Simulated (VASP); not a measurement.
# Which magnetic order does MnSb take?, part 4 of 5

Is MnSb a ferromagnet or an antiferromagnet at this level? The start is a cell from a database of measured crystal structures.

VASP 6.6.1, plane waves and PAW; the level of theory is named at each step.

Still holding for the runs below: The k-mesh is coarse for a metal.

So far, largest spin moment in the PAW sphere (μB): step 2 (relax in the ferromagnetic state, LDA, DFT+U) 3.59; step 4 (magnetic order, start order AFM 1, signs +-) 3.54. The relaxed cell has a = 4.035, c = 5.634 Å (conventional setting).

The database entry behind the starting cell differs from later determinations by our own check (a about 0.5 % long), so it need not match the best structure at ambient conditions.

### Step 5. No spin polarisation

This step: LDA, DFT+U (Mn d 2 eV), no spin polarisation; plane waves and PAW (Sb, Mn) (VASP 6.6.1).

A run without spin shows what magnetism as such gains.

The input, INCAR:

```
SYSTEM = MnSb
PREC = Accurate
ENCUT = 350
EDIFF = 1E-06
NELM = 150
ISMEAR = 0
SIGMA = 0.05
LREAL = .FALSE.
ALGO = Normal
GGA = CA
NBANDS = 18
LDAU = .TRUE.
LDAUTYPE = 2
LDAUL = -1 2
LDAUU = 0 2
LDAUJ = 0 0
LDAUPRINT = 1
LASPH = .TRUE.
LMAXMIX = 4
LORBIT = 11
LWAVE = .FALSE.
LCHARG = .FALSE.
AMIX = 0.2
BMIX = 1E-04
AMIX_MAG = 0.8
BMIX_MAG = 1E-04
```

The input, POSCAR:

```
MnSb
1.0
    4.0345557885      0.0000000000      0.0000000000
   -2.0172778942      3.4940278058      0.0000000000
    0.0000000000      0.0000000000      5.6339464125
Sb Mn
2 2
Direct
    0.6666666667      0.3333333333      0.7500000000
    0.3333333333      0.6666666667      0.2500000000
    0.0000000000      0.0000000000      0.5000000000
    0.0000000000      0.0000000000      0.0000000000
```

The input, KPOINTS:

```
Automatic mesh
0
Gamma
5 5 3
0 0 0
```

PAW data sets: Sb and Mn (LDA family, release 64).

On the command line:

```console
> mpirun -np 1 vasp_std
```

The log of the run:

```text
[... set-up lines as in an earlier step ...]
 entering main loop
       N       E                     dE             d eps       ncg     rms          rms(c)
DAV:   1     0.144318673775E+03    0.14432E+03   -0.70154E+03   360   0.930E+02
DAV:   2    -0.139856635852E+02   -0.15830E+03   -0.15300E+03   360   0.289E+02
DAV:   3    -0.253774184937E+02   -0.11392E+02   -0.10945E+02   598   0.824E+01
DAV:   4    -0.256912756724E+02   -0.31386E+00   -0.31123E+00   568   0.156E+01
DAV:   5    -0.256941832037E+02   -0.29075E-02   -0.28985E-02   520   0.146E+00    0.149E+01
DAV:   6    -0.241931363208E+02    0.15010E+01   -0.19793E+01   554   0.702E+01    0.732E+00
DAV:   7    -0.234430359036E+02    0.75010E+00   -0.33903E+00   562   0.324E+01    0.501E+00
DAV:   8    -0.233309508024E+02    0.11209E+00   -0.38538E-01   548   0.770E+00    0.192E+00
DAV:   9    -0.233214743496E+02    0.94765E-02   -0.10122E-01   502   0.342E+00    0.744E-01
DAV:  10    -0.233256929944E+02   -0.42186E-02   -0.10553E-02   550   0.134E+00    0.496E-01
DAV:  11    -0.233280552650E+02   -0.23623E-02   -0.12695E-02   450   0.964E-01    0.249E-01
DAV:  12    -0.233287234554E+02   -0.66819E-03   -0.25788E-03   600   0.419E-01    0.954E-02
DAV:  13    -0.233288855381E+02   -0.16208E-03   -0.77028E-04   560   0.153E-01    0.577E-02
DAV:  14    -0.233288958578E+02   -0.10320E-04   -0.61579E-05   476   0.755E-02    0.366E-02
DAV:  15    -0.233289018438E+02   -0.59860E-05   -0.22284E-05   496   0.339E-02    0.213E-02
DAV:  16    -0.233289087398E+02   -0.68960E-05   -0.45576E-05   488   0.459E-02    0.825E-03
DAV:  17    -0.233289084145E+02    0.32525E-06   -0.27608E-06   296   0.280E-02
   1 F= -.23328908E+02 E0= -.23325661E+02  d E =-.649443E-02
```

Elapsed: 12 s, on 1 MPI rank of Intel Xeon Platinum 8488C (Sapphire Rapids), shared host; peak memory 0.15 GiB.

OUTCAR, selected parts (step 5):

```text
   k-points           NKPTS =     10   k-points in BZ     NKDIM =     10   number of bands    NBANDS=     18

   NELECT =      24.0000    total number of electrons

atom =   3  type =  2  l = 2

 onsite density matrix

spin component  1

  0.5874  0.0000 -0.0000 -0.0761  0.0000
  0.0000  0.4271  0.0000  0.0000 -0.0761
 -0.0000  0.0000  0.5713  0.0000 -0.0000
 -0.0761  0.0000  0.0000  0.4271 -0.0000
  0.0000 -0.0761 -0.0000 -0.0000  0.5874

spin component  2

 occupancies and eigenvectors

  o =  0.3967  v =  0.1910 -0.7960  0.0000  0.4785 -0.3177  0.0000  0.0000  0.0000  0.0000  0.0000      0.0000  0.0000  0.0000  0.0000  0.0000  0.0000  0.0000  0.0000  0.0000  0.0000
  o =  0.3967  v =  0.0000  0.0000  0.0000  0.0000  0.0000  0.1910 -0.7960  0.0000  0.4785 -0.3177      0.0000  0.0000  0.0000  0.0000  0.0000  0.0000  0.0000  0.0000  0.0000  0.0000
  o =  0.3967  v = -0.3177 -0.4785 -0.0000 -0.7960 -0.1910  0.0000  0.0000  0.0000  0.0000  0.0000      0.0000  0.0000  0.0000  0.0000  0.0000  0.0000  0.0000  0.0000  0.0000  0.0000
  o =  0.3967  v =  0.0000  0.0000  0.0000  0.0000  0.0000 -0.3177 -0.4785 -0.0000 -0.7960 -0.1910      0.0000  0.0000  0.0000  0.0000  0.0000  0.0000  0.0000  0.0000  0.0000  0.0000
  o =  0.5713  v = -0.0000  0.0000 -1.0000  0.0000 -0.0000  0.0000  0.0000  0.0000  0.0000  0.0000      0.0000  0.0000  0.0000  0.0000  0.0000  0.0000  0.0000  0.0000  0.0000  0.0000
  o =  0.5713  v =  0.0000  0.0000  0.0000  0.0000  0.0000 -0.0000  0.0000 -1.0000  0.0000 -0.0000      0.0000  0.0000  0.0000  0.0000  0.0000  0.0000  0.0000  0.0000  0.0000  0.0000
  o =  0.6177  v =  0.0000  0.0000  0.0000  0.0000  0.0000  0.4785  0.3177 -0.0000 -0.1910 -0.7960      0.0000  0.0000  0.0000  0.0000  0.0000  0.0000  0.0000  0.0000  0.0000  0.0000
  o =  0.6177  v =  0.4785  0.3177 -0.0000 -0.1910 -0.7960  0.0000  0.0000  0.0000  0.0000  0.0000      0.0000  0.0000  0.0000  0.0000  0.0000  0.0000  0.0000  0.0000  0.0000  0.0000
  o =  0.6177  v =  0.7960 -0.1910 -0.0000 -0.3177  0.4785  0.0000  0.0000  0.0000  0.0000  0.0000      0.0000  0.0000  0.0000  0.0000  0.0000  0.0000  0.0000  0.0000  0.0000  0.0000
  o =  0.6177  v =  0.0000  0.0000  0.0000  0.0000  0.0000  0.7960 -0.1910 -0.0000 -0.3177  0.4785      0.0000  0.0000  0.0000  0.0000  0.0000  0.0000  0.0000  0.0000  0.0000  0.0000

atom =   4  type =  2  l = 2

 onsite density matrix

spin component  1

  0.5874 -0.0000 -0.0000  0.0761  0.0000
 -0.0000  0.4271 -0.0000  0.0000  0.0761
 -0.0000 -0.0000  0.5713 -0.0000 -0.0000
  0.0761  0.0000 -0.0000  0.4271  0.0000
  0.0000  0.0761 -0.0000  0.0000  0.5874

spin component  2

 occupancies and eigenvectors

  o =  0.3967  v =  0.1910  0.7960  0.0000 -0.4785 -0.3177  0.0000  0.0000  0.0000  0.0000  0.0000      0.0000  0.0000  0.0000  0.0000  0.0000  0.0000  0.0000  0.0000  0.0000  0.0000
  o =  0.3967  v =  0.0000  0.0000  0.0000  0.0000  0.0000  0.1910  0.7960  0.0000 -0.4785 -0.3177      0.0000  0.0000  0.0000  0.0000  0.0000  0.0000  0.0000  0.0000  0.0000  0.0000
  o =  0.3967  v = -0.3177  0.4785 -0.0000  0.7960 -0.1910  0.0000  0.0000  0.0000  0.0000  0.0000      0.0000  0.0000  0.0000  0.0000  0.0000  0.0000  0.0000  0.0000  0.0000  0.0000
  o =  0.3967  v =  0.0000  0.0000  0.0000  0.0000  0.0000 -0.3177  0.4785 -0.0000  0.7960 -0.1910      0.0000  0.0000  0.0000  0.0000  0.0000  0.0000  0.0000  0.0000  0.0000  0.0000
  o =  0.5713  v = -0.0000 -0.0000 -1.0000 -0.0000 -0.0000  0.0000  0.0000  0.0000  0.0000  0.0000      0.0000  0.0000  0.0000  0.0000  0.0000  0.0000  0.0000  0.0000  0.0000  0.0000
  o =  0.5713  v =  0.0000  0.0000  0.0000  0.0000  0.0000 -0.0000 -0.0000 -1.0000 -0.0000 -0.0000      0.0000  0.0000  0.0000  0.0000  0.0000  0.0000  0.0000  0.0000  0.0000  0.0000
  o =  0.6177  v =  0.0000  0.0000  0.0000  0.0000  0.0000  0.4785 -0.3177 -0.0000  0.1910 -0.7960      0.0000  0.0000  0.0000  0.0000  0.0000  0.0000  0.0000  0.0000  0.0000  0.0000
  o =  0.6177  v =  0.4785 -0.3177 -0.0000  0.1910 -0.7960  0.0000  0.0000  0.0000  0.0000  0.0000      0.0000  0.0000  0.0000  0.0000  0.0000  0.0000  0.0000  0.0000  0.0000  0.0000
  o =  0.6177  v =  0.7960  0.1910 -0.0000  0.3177  0.4785  0.0000  0.0000  0.0000  0.0000  0.0000      0.0000  0.0000  0.0000  0.0000  0.0000  0.0000  0.0000  0.0000  0.0000  0.0000
  o =  0.6177  v =  0.0000  0.0000  0.0000  0.0000  0.0000  0.7960  0.1910 -0.0000  0.3177  0.4785      0.0000  0.0000  0.0000  0.0000  0.0000  0.0000  0.0000  0.0000  0.0000  0.0000

 E-fermi :   6.9747

 k-point     1 :       0.0000    0.0000    0.0000
  band No.  band energies     occupation
    ...
      6       5.0851      2.00000
      7       5.8961      2.00000
      8       5.8961      2.00000
      9       6.4224      2.00000
     10       6.4224      2.00000
     11       7.2514      0.00000
     12       7.2514      0.00000
     13       8.1560      0.00000
     14       8.1560      0.00000
     15       8.3334      0.00000
    ...

 k-point     2 :       0.2000   -0.0000    0.0000
  band No.  band energies     occupation
    ...
      7       5.4079      2.00000
      8       5.5672      2.00000
      9       5.9311      2.00000
     10       6.5607      2.00000
     11       6.9297      1.79638
     12       7.1621      0.00000
     13       7.2488      0.00000
     14       7.5868      0.00000
     15       8.1514      0.00000
     16       9.2870      0.00000
    ...

  Total       -7.2287329     -7.2287329    -13.1689370     -0.0000000     -0.0000000      0.0000000
  in kB     -145.8270080   -145.8270080   -265.6602072     -0.0000000     -0.0000000      0.0000000
  external PRESSURE =    -185.7714077 kB  Pullay stress =       0.0000000 kB

 POSITION                                       TOTAL-FORCE (eV/Angst)
 -----------------------------------------------------------------------------------
      2.01728      1.16468      4.22546        -0.000000      0.000000      0.000000
     -0.00000      2.32935      1.40849         0.000000     -0.000000      0.000000
      0.00000      0.00000      2.81697        -0.000000      0.000000      0.000000
      0.00000      0.00000      0.00000         0.000000      0.000000      0.000000
 -----------------------------------------------------------------------------------
    total drift:                                0.000000     -0.000000      0.000000

  FREE ENERGIE OF THE ION-ELECTRON SYSTEM (eV)
  ---------------------------------------------------
  free  energy   TOTEN  =       -23.3289084145 eV

  energy  without entropy=      -23.3224139855  energy(sigma->0) =      -23.32566120

[... 8 parts as in an earlier step ...]

[... 7 further parts left out ...]
```

This run has no spin polarisation, so a moment on Mn, if there is one, isn't seen. A U on the itinerant d states of such a compound is hard to justify; it moves the bands at the Fermi level.

Numbers from this step:

```yaml
electronic_cycles: 17
free_energy_toten: -23.33 eV
energy_at_zero_smearing: -23.33 eV
fermi_energy: 6.975 eV
```

Energy at zero smearing: -23.32566 eV.

### Step 6. Summary

This step: collinear magnetic orders, LDA, DFT+U (Mn d 2 eV); plane waves and PAW (VASP 6.6.1).

Derived from the runs above.

This step gave:

```yaml
mean_moment_in_the_lowest_run: 3.592 μB
constant_fitted_for_the_nearest_pairs: 55.15 meV
```

Orders, by row:

```
order  signs  energy above the lowest (meV/magnetic atom)  total moment (μB)  mean moment on carriers (μB)  gap on the mesh (eV)  signs at the end, of the atoms given a moment
   fm     ++                                            0              7.093                         3.592                     0                                             ++
afm 1     +-                                        110.3                  0                         3.537                     0                                             +-
   nm                                                1482                  0                             0                     0                                              -
```

E = E0 - sum over pairs, each once, of J e_i.e_j with unit vectors; J > 0 favours parallel moments; fitted to the orders that kept their signs. Exchange, by row:

```
 pair  distance, in the start or the relaxed cell (Å)  J (meV)
Mn-Mn                                            2.89    55.15
```

(Continued in part 5 of 5.)

[Lines on the potential files, build, host, timing and source positions are cut from VASP's logs without a mark.]

[Logs are printed without paths, hosts, clocks, repeated set-up lines and the standing remarks that a program may print on its own settings, such as how far it seeks lower states.]

[Hosts, paths, dates, database ids (printed as entryN), source tags and the programs' standing remarks are cut or masked in the printed files.]

[In band tables of VASP the shares of atoms and orbitals are scaled to a sum of 1 inside the atoms' spheres.]

[Runs that stopped without an error message from VASP are left out.]
